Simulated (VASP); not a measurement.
# ScCuO2: single point with PBE

Crystal: ScCuO2.

```
Cu Sc O
1.0
     1.60775    0.92823    5.69633
    -1.60775    0.92823    5.69633
     0.00000   -1.85647    5.69633
Cu Sc O
1 1 2
Direct
  0.00000 0.00000 0.00000
  0.50000 0.50000 0.50000
  0.89480 0.89480 0.89480
  0.10520 0.10520 0.10520
```

```json
{"Program": "VASP 6.6.1", "Task": "single point", "Functional": "PBE", "Potentials or basis": "VASP PAW PBE potentials, release 64 (Cu_GW, Sc_sv_GW, O_GW)", "Cutoff": "450 eV", "k mesh": "5 × 5 × 5", "Occupations": "gaussian, width 0.02 eV", "Spin": "no spin polarisation", "Further INCAR settings": "ALGO = Fast; EDIFF = 1e-06"}
```

```yaml
Largest_force: 0.903 eV/Å
Band_gap_on_the_k_mesh: 2.27 eV, indirect (least direct gap 2.51 eV)
```

Forces in eV/Å, atoms in the order of the input:
```
Cu   0.000  0.000  0.000
Sc   0.000  0.000  0.000
O    0.000  0.000 -0.903
O    0.000  0.000  0.903
```

Levels at points of the mesh, in eV from the valence-band top:
```
           k point  band 13  band 14  band 15  band 16  band 17  band 18  band 19  band 20  band 21
(0.00, 0.00, 0.00)    -2.20    -1.29    -1.29    -0.89    -0.89     2.60     3.28     3.29     4.30
```

Run time: 54 s on 1 thread of Intel(R) Xeon(R) 6975P-C (Granite Rapids) (shared host), peak memory 0.27 GiB.

Caveat: the k mesh is coarse (spacing up to 0.46 Å⁻¹), so the values aren't converged; an odd mesh through Γ misses points on the zone boundary, where band edges often lie.
